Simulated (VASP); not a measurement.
# Li3Bi (Fm-3m) in VASP: further runs

The runs below take Li3Bi through single point, with PBEsol.

Program: VASP 6.6.1. These are calculated values, not measurements. Logs are shortened: lines on timing, memory, paths and dates and some standing lists are left out, and cuts for length are marked.

## (1) Starting point

The structure is cubic, space group Fm-3m (No. 225). The conventional cell has a = 6.691 Å, b = 6.691 Å, c = 6.691 Å, α = 90.00°, β = 90.00°, γ = 90.00°. Li (site symmetry -43m) has 4 Bi at 2.90 Å and 4 Li at 2.90 Å as nearest neighbours. Li (site symmetry m-3m) has 8 Li at 2.90 Å as nearest neighbours. Bi (site symmetry m-3m) has 8 Li at 2.90 Å as nearest neighbours.

The cell comes from a database or a generator and needn't be the stable form of this composition.

## (2) Single point, PBEsol

File INCAR:

```
SYSTEM = Li3Bi
  PREC = Accurate
  ENCUT = 520
  EDIFF = 1E-6
  ISMEAR = 0
  SIGMA = 0.1
  LREAL = .False.
  LASPH = .True.
  NELM = 100
  ALGO = Normal
  ISIF = 2
  LWAVE = .False.
  LCHARG = .False.
  GGA = PS
  NBANDS = 20
```

File KPOINTS:

```
regular mesh
0
Gamma
  6 6 6
  0 0 0
```

File POSCAR:

```
Li3Bi
1.0
    0.0000000000      3.3454961995      3.3454961995
    3.3454961995      0.0000000000      3.3454961995
    3.3454961995      3.3454961995      0.0000000000
Li Bi
3 1
Direct
    0.7500000000      0.7500000000      0.7500000000
    0.5000000000      0.5000000000      0.5000000000
    0.2500000000      0.2500000000      0.2500000000
    0.0000000000      0.0000000000      0.0000000000
```

Potentials or basis: VASP PAW PBE potentials, release 64 (Li_sv, Bi_d).

The run is started by

```
> cat potpaw_PBE.64/Li_sv/POTCAR potpaw_PBE.64/Bi_d/POTCAR > POTCAR
> mpirun -np 1 vasp_std > vasp.out
```

OUTCAR:

```text
SYSTEM = Li3Bi
   PREC = Accurate
   ENCUT = 520
   EDIFF = 1E-6
   ISMEAR = 0
   LREAL = .False.
   LASPH = .True.
   NELM = 100
   ISIF = 2
   GGA = PS

 ion  position               nearest neighbor table
   1  0.750  0.750  0.750-   4 2.90   4 2.90   4 2.90   4 2.90
   2  0.500  0.500  0.500-
   3  0.250  0.250  0.250-   4 2.90   4 2.90   4 2.90   4 2.90
   4  0.000  0.000  0.000-   1 2.90   1 2.90   1 2.90   1 2.90   3 2.90   3 2.90   3 2.90   3 2.90

  LATTYP: Found a face centered cubic cell.
 ALAT       =     6.6909923990

  Lattice vectors:

 A1 = (   0.0000000000,   3.3454961995,   3.3454961995)
 A2 = (   3.3454961995,   0.0000000000,   3.3454961995)
 A3 = (   3.3454961995,   3.3454961995,   0.0000000000)

Analysis of symmetry for initial positions (statically):
=====================================================================
 Subroutine PRICEL returns:
 Original cell was already a primitive cell.

 Routine SETGRP: Setting up the symmetry group for a
 face centered cubic supercell.

 Subroutine GETGRP returns: Found 48 space group operations
 (whereof 48 operations were pure point group operations)
 out of a pool of 48 trial point group operations.

The static configuration has the point symmetry O_h .

Analysis of symmetry for dynamics (positions and initial velocities):
=====================================================================
 Subroutine PRICEL returns:
 Original cell was already a primitive cell.

 Routine SETGRP: Setting up the symmetry group for a
 face centered cubic supercell.

 Subroutine GETGRP returns: Found 48 space group operations
 (whereof 48 operations were pure point group operations)
 out of a pool of 48 trial point group operations.

The dynamic configuration has the point symmetry O_h .

 Subroutine INISYM returns: Found 48 space group operations
 (whereof 48 operations are pure point group operations),
 and found     1 'primitive' translations

----------------------------------------------------------------------------------------

                                     Primitive cell

  volume of cell :      74.8879

  direct lattice vectors                    reciprocal lattice vectors
     0.000000000  3.345496199  3.345496199    -0.149454661  0.149454661  0.149454661
     3.345496199  0.000000000  3.345496199     0.149454661 -0.149454661  0.149454661
     3.345496199  3.345496199  0.000000000     0.149454661  0.149454661 -0.149454661

  length of vectors
     4.731246098  4.731246098  4.731246098     0.258863066  0.258863066  0.258863066

  position of ions in fractional coordinates (direct lattice)
     0.750000000  0.750000000  0.750000000
     0.500000000  0.500000000  0.500000000
     0.250000000  0.250000000  0.250000000
     0.000000000  0.000000000  0.000000000

  ion indices of the primitive-cell ions
   primitive index   ion index
                 1           1
                 2           2
                 3           3
                 4           4

----------------------------------------------------------------------------------------

 KPOINTS: regular mesh

Automatic generation of k-mesh.
 Grid dimensions read from file:
 generate k-points for:    6    6    6

 Generating k-lattice:

  Cartesian coordinates                     Fractional coordinates (reciprocal lattice)
    -0.024909110  0.024909110  0.024909110     0.166666667  0.000000000  0.000000000
     0.024909110 -0.024909110  0.024909110     0.000000000  0.166666667  0.000000000
     0.024909110  0.024909110 -0.024909110     0.000000000  0.000000000  0.166666667

  Length of vectors
     0.043143844  0.043143844  0.043143844

  Shift w.r.t. Gamma in fractional coordinates (k-lattice)
     0.000000000  0.000000000  0.000000000

 Subroutine IBZKPT returns following result:
 ===========================================

 Found     16 irreducible k-points:

 Following reciprocal coordinates:
            Coordinates               Weight
  0.000000  0.000000  0.000000      1.000000
  0.166667  0.000000  0.000000      8.000000
  0.333333  0.000000  0.000000      8.000000
  0.500000  0.000000  0.000000      4.000000
  0.166667  0.166667  0.000000      6.000000
  0.333333  0.166667  0.000000     24.000000
[... 8 lines left out ...]
 -0.333333  0.333333  0.166667     24.000000
 -0.333333  0.500000  0.166667     12.000000
   k-points           NKPTS =     16   k-points in BZ     NKDIM =     16   number of bands    NBANDS=     20
   number of dos      NEDOS =    301   number of ions     NIONS =      4
   total plane-waves  NPLWV =  46656
   dimension x,y,z NGX =    36 NGY =   36 NGZ =   36
   dimension x,y,z NGXF=    72 NGYF=   72 NGZF=   72
   ions per type =               3   1
   NGX,Y,Z   is equivalent  to a cutoff of  12.65, 12.65, 12.65 a.u.
   NGXF,Y,Z  is equivalent  to a cutoff of  25.30, 25.30, 25.30 a.u.
 SYSTEM =  Li3Bi
   PREC   = accura    normal or accurate (medium, high low for compatibility)
   ISTART =      0    job   : 0-new  1-cont  2-samecut
   ICHARG =      2    charge: 1-file 2-atom 10-const
   ISPIN  =      1    spin polarized calculation?
   LNONCOLLINEAR =      F non collinear calculations
   LSORBIT =      F    spin-orbit coupling
   LASPH  =      T    aspherical Exc in radial PAW
   ENCUT  =  520.0 eV  38.22 Ry    6.18 a.u.   8.80  8.80  8.80*2*pi/ulx,y,z
   NELM   =    100;   NELMIN=  2; NELMDL= -5     # of ELM steps
   EDIFF  = 0.1E-05   stopping-criterion for ELM
   LREAL  =      F    real-space projection
   EDIFFG = 0.1E-04   stopping-criterion for IOM
   NSW    =      0    number of steps for IOM
   IBRION =     -1    ionic relax: 0-MD 1-quasi-New 2-CG
   NFREE  =      0    steps in history (QN), initial steepest desc. (CG)
   ISIF   =      2    stress and relaxation
   ISYM   =      2    0-nonsym 1-usesym 2-fastsym
   POTIM  = 0.5000    time-step for ionic-motion
   TEBEG  =    0.0;   TEEND  =   0.0 temperature during run
   PSTRESS=    0.0 pullay stress
   NELECT =      24.0000    total number of electrons
   NUPDOWN=      -1.0000    fix difference up-down
   EMIN   =  10.00;   EMAX   =-10.00  energy-range for DOS
   EFERMI =   0.00;   METHOD = LEGACY
   ISMEAR =     0;   SIGMA  =   0.10  broadening in eV -4-tet -1-fermi 0-gaus
   EFERMI_NEDOS =   21; number of points for ismear=-14 and -15
   IALGO  =     38    algorithm
   IMIX   =      4    mixing-type and parameters
     AMIX     =   0.40;   BMIX     =  1.00
     AMIX_MAG =   1.60;   BMIX_MAG =  1.00
  volume/ion in A,a.u.               =      18.72       126.34
  Fermi-wavevector in a.u.,A,eV,Ry     =   1.120318  2.117094 17.076846  1.255113
  Thomas-Fermi vector in A             =   2.256964
   LORBIT       =      0    0 simple, 1 ext, 2 COOP (PROOUT), +10 PAW based schemes
   GGA     = PS    functional components
   LHFCALC =     F    Hartree Fock is set to
   AEXX    =    0.0000 exact exchange contribution
   IVDW    =     0    specifies the selected vdW correction
   LEPSILON=     F    determine dielectric tensor
   LRPA    =     F    only Hartree local field effects (RPA)
 non-spin polarized calculation
 Gauss-broadening in eV      SIGMA  =   0.10
  energy-cutoff  :      520.00
  volume of cell :       74.89
 maximum number of plane-waves:      2044
   NGX = 17   NGY = 17   NGZ = 17

 number of electron      24.0000041 magnetization

 Free energy of the ion-electron system (eV)
  ---------------------------------------------------
  ext. energy  EPLUGINS =         0.00000000
  ---------------------------------------------------
  free energy    TOTEN  =       -12.46730413 eV

  energy without entropy =      -12.46727764  energy(sigma->0) =      -12.46729089

 E-fermi :   4.3061     XC(G=0):  -8.8344

 val. band max:        4.1041170769   @ k =   0.0000   0.0000   0.0000
 cond. band min:       4.5081025445   @ k =   0.5000   0.5000   0.0000
 fundamental gap:      0.4039854676
 Fermi energy:         4.3061096787

 k-point     1 :       0.0000    0.0000    0.0000
  band No.  band energies     occupation
      1     -42.3621      2.00000
      2     -41.5924      2.00000
      3     -41.5850      2.00000
      4     -17.7099      2.00000
      5     -17.7099      2.00000
      6     -17.7099      2.00000
[... 12 lines left out ...]
     19       8.6538      0.00000
     20      11.3439      0.00000

 k-point     2 :       0.1667    0.0000    0.0000
  band No.  band energies     occupation
      1     -42.3621      2.00000
      2     -41.5919      2.00000
      3     -41.5857      2.00000
      4     -17.7088      2.00000
      5     -17.7087      2.00000
      6     -17.7087      2.00000
[... 12 lines left out ...]
     19       9.1929      0.00000
     20      12.6316      0.00000

 k-point     3 :       0.3333    0.0000    0.0000
  band No.  band energies     occupation
      1     -42.3619      2.00000
      2     -41.5906      2.00000
      3     -41.5870      2.00000
      4     -17.7067      2.00000
      5     -17.7067      2.00000
      6     -17.7065      2.00000
[... 12 lines left out ...]
     19      11.2031      0.00000
     20      13.9041      0.00000

 k-point     4 :       0.5000    0.0000    0.0000
  band No.  band energies     occupation
      1     -42.3619      2.00000
      2     -41.5890      2.00000
      3     -41.5888      2.00000
      4     -17.7058      2.00000
      5     -17.7058      2.00000
      6     -17.7054      2.00000
[... 245 lines left out ...]
 k-point    15 :      -0.3333    0.3333    0.1667
  band No.  band energies     occupation
      1     -42.3618      2.00000
      2     -41.5889      2.00000
      3     -41.5888      2.00000
      4     -17.7053      2.00000
      5     -17.7052      2.00000
      6     -17.7016      2.00000
[... 12 lines left out ...]
     19      12.7414      0.00000
     20      13.0463      0.00000

 k-point    16 :      -0.3333    0.5000    0.1667
  band No.  band energies     occupation
      1     -42.3618      2.00000
      2     -41.5895      2.00000
      3     -41.5883      2.00000
      4     -17.7074      2.00000
      5     -17.7027      2.00000
      6     -17.7004      2.00000
[... 12 lines left out ...]
     19      12.7670      0.00000
     20      13.4965      0.00000

------------------------ aborting loop because EDIFF is reached ----------------------------------------

  FORCE on cell =-STRESS in cart. coord.  units (eV):
  Direction    XX          YY          ZZ          XY          YZ          ZX
  --------------------------------------------------------------------------------------
  -------------------------------------------------------------------------------------
  Total       -0.2834027     -0.2834027     -0.2834027     -0.0000000      0.0000000      0.0000000
  in kB       -6.0632146     -6.0632146     -6.0632146     -0.0000000      0.0000000      0.0000000
  external PRESSURE =      -6.0632146 kB  Pullay stress =       0.0000000 kB

 VOLUME and BASIS-vectors are now :
 -----------------------------------------------------------------------------
  energy-cutoff  :      520.00
  volume of cell :       74.89
      direct lattice vectors                 reciprocal lattice vectors
     0.000000000  3.345496199  3.345496199    -0.149454661  0.149454661  0.149454661
     3.345496199  0.000000000  3.345496199     0.149454661 -0.149454661  0.149454661
     3.345496199  3.345496199  0.000000000     0.149454661  0.149454661 -0.149454661

 POSITION                                       TOTAL-FORCE (eV/Angst)
 -----------------------------------------------------------------------------------
      5.01824      5.01824      5.01824        -0.000000      0.000000     -0.000000
      3.34550      3.34550      3.34550         0.000000      0.000000      0.000000
      1.67275      1.67275      1.67275        -0.000000     -0.000000      0.000000
      0.00000      0.00000      0.00000         0.000000      0.000000      0.000000
 -----------------------------------------------------------------------------------
    total drift:                               -0.000000      0.000000      0.000000

  FREE ENERGIE OF THE ION-ELECTRON SYSTEM (eV)
  ---------------------------------------------------
  free  energy   TOTEN  =       -12.4673041325 eV

  energy  without entropy=      -12.4672776376  energy(sigma->0) =      -12.46729089
```

It took 14 s on 1 thread of Intel Xeon 6975P-C (Granite Rapids), shared host; peak memory 0.2 GiB.

What came out:

| Property | Result |
| --- | --- |
| Free energy | -12.4673 eV |
| Band gap on the k mesh | 0.40 eV, indirect (least direct gap 1.01 eV) |

Caveat: the cutoff is under 1.25 times the usual one of these potentials, so pressure, stress and relaxed cells hold a basis-set (Pulay) error; the PAW data sets were made with another functional, which shifts forces and pressure a little; spin-orbit coupling is left out, which as a rule narrows the gap of such compounds by several tenths of an eV.

[end of part 1 of 2]
